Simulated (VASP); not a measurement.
Wanted: the native input for a VASP 6.6.1 run.

```yaml
Task: single point
Functional: r2SCAN
Potentials_or_basis: VASP PAW PBE potentials, release 64 (Cd, Pd)
Cutoff: 520 eV
k_mesh: 16 × 16 × 14
Occupations: gaussian, width 0.15 eV
Spin: no spin polarisation
Dipole_correction: no
Further_INCAR_settings: ALGO = Normal; EDIFF = 1e-06; NBANDS = 18
```

Crystal: CdPd.

```
CELL_PARAMETERS angstrom
2.98219 0.00000 0.00000
0.00000 2.98219 0.00000
0.00000 0.00000 3.52207
ATOMIC_POSITIONS crystal
Cd 0.00000 0.00000 0.00000
Pd 0.50000 0.50000 0.50000
```

This cell differs from its parent crystal: strain -0.015 along x and y, -0.030 along z.

These files were run (other wordings do the same):

POSCAR

```
CdPd
1.0
    2.9821860000      0.0000000000      0.0000000000
    0.0000000000      2.9821860000      0.0000000000
    0.0000000000      0.0000000000      3.5220700000
Cd Pd
1 1
Direct
    0.0000000000      0.0000000000      0.0000000000
    0.5000000000      0.5000000000      0.5000000000
```

INCAR.step1

```
  ALGO = Normal
  EDIFF = 1E-4
  ENCUT = 520
  GGA = PE
  ISMEAR = 0
  LASPH = T
  LCHARG = F
  LREAL = F
  LWAVE = T
  NBANDS = 18
  NELM = 100
  PREC = Accurate
  SIGMA = 0.15
```

INCAR.step2

```
  ALGO = Normal
  EDIFF = 1E-6
  ENCUT = 520
  ISIF = 2
  ISMEAR = 0
  ISTART = 1
  LASPH = T
  LCHARG = F
  LMIXTAU = T
  LREAL = F
  LWAVE = F
  METAGGA = R2SCAN
  NBANDS = 18
  NELM = 100
  PREC = Accurate
  SIGMA = 0.15
```

KPOINTS

```
k-points
0
Gamma
  16 16 14
```

Potentials or basis: VASP PAW PBE potentials, release 64 (Cd, Pd).

Command:

```sh
$ cat potpaw_PBE.64/Cd/POTCAR potpaw_PBE.64/Pd/POTCAR > POTCAR
$ cp INCAR.step1 INCAR
$ mpirun -np 1 vasp_std > vasp.out
$ cp INCAR.step2 INCAR
$ mpirun -np 1 vasp_std > vasp.out
```

Results of the run:

```
Pressure               : 13.8 GPa
Band gap on the k mesh : zero (bands 11 and 12 overlap by 6.47 eV)
```

Caveat: the cell differs from its parent crystal (strain -0.015 along x and y, -0.030 along z); the cell stands under pressure; the PAW data sets were made with another functional, which shifts forces and pressure a little.

Wall time 3.4 min on 1 thread of Intel(R) Xeon(R) 6975P-C (Granite Rapids), on a shared host, peak memory 0.32 GiB.
